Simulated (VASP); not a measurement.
Here is a VASP 6.6.1 calculation.

INCAR

```
PREC     = Accurate       # precision mode
ENCUT    = 520            # plane-wave cutoff, eV
EDIFF    = 1E-6           # SCF threshold, eV
ISMEAR   = 1              # smearing method
SIGMA    = 0.15           # smearing width, eV
LREAL    = False          # projectors in reciprocal space
LASPH    = True           # aspherical terms in the spheres
NELM     = 120            # most SCF steps
ALGO     = Normal         # electronic algorithm
ISIF     = 2              # what is computed and relaxed
LWAVE    = False          # write WAVECAR
LCHARG   = False          # write CHGCAR
GGA      = PS             # functional
NBANDS   = 26             # bands
GGA_COMPAT= False
```

File KPOINTS:

```
regular mesh
0
Gamma
  2 2 1
```

POSCAR

```
SrMg3
1.0
    7.1373640000      0.0000000000      0.0000000000
   -1.7843410000      3.0905690000      0.0000000000
    0.0000000000      0.0000000000     10.9423930000
Sr Mg
2 6
Direct
    0.3328103573      0.3264172390      0.4979942687
    0.8308631743      0.3404107787      0.5002098718
    0.3427098639      0.3571458848     -0.0008899333
   -0.0015255579      0.0058837062      0.2287488669
    0.0026065088     -0.0027771585      0.7788590668
    0.8400759277      0.3115484560     -0.0004350054
    0.5001805094     -0.0104165285      0.2225981099
    0.4934099372      0.0047010761      0.7775931645
```

Potentials or basis: VASP PAW PBE potentials, release 64 (Sr_sv, Mg).

The run is started by

```console
$ cat potpaw_PBE.64/Sr_sv/POTCAR potpaw_PBE.64/Mg/POTCAR > POTCAR
$ mpirun -np 1 vasp_std > vasp.out
```

Question: Predict the largest force.

Answer: 0.180 eV/Å.

Question: What does it give for the pressure?

Answer: -1.5 GPa.

Question: Predict the band gap on the k mesh.

Answer: Zero (bands 16 and 17 overlap by 1.20 eV).

Forces on the atoms (eV/Å):
```
Sr  -0.071  0.090  0.059
Sr   0.119 -0.075  0.060
Mg  -0.020 -0.119  0.080
Mg   0.040 -0.054 -0.167
Mg   0.012 -0.019 -0.059
Mg  -0.109  0.099  0.060
Mg  -0.017  0.068 -0.006
Mg   0.045  0.008 -0.027
```

Caveat: the k points lie up to 0.88 Å⁻¹ apart, too coarse for converged energies and pressures of a metal; the PAW data sets were made with another functional, which shifts forces and pressure a little.

Cost: the PBEsol single point behind this (8 atoms in its input) needed 22 s of wall time on one MPI rank of Intel Xeon 6975P-C (Granite Rapids). The host was shared with other jobs.
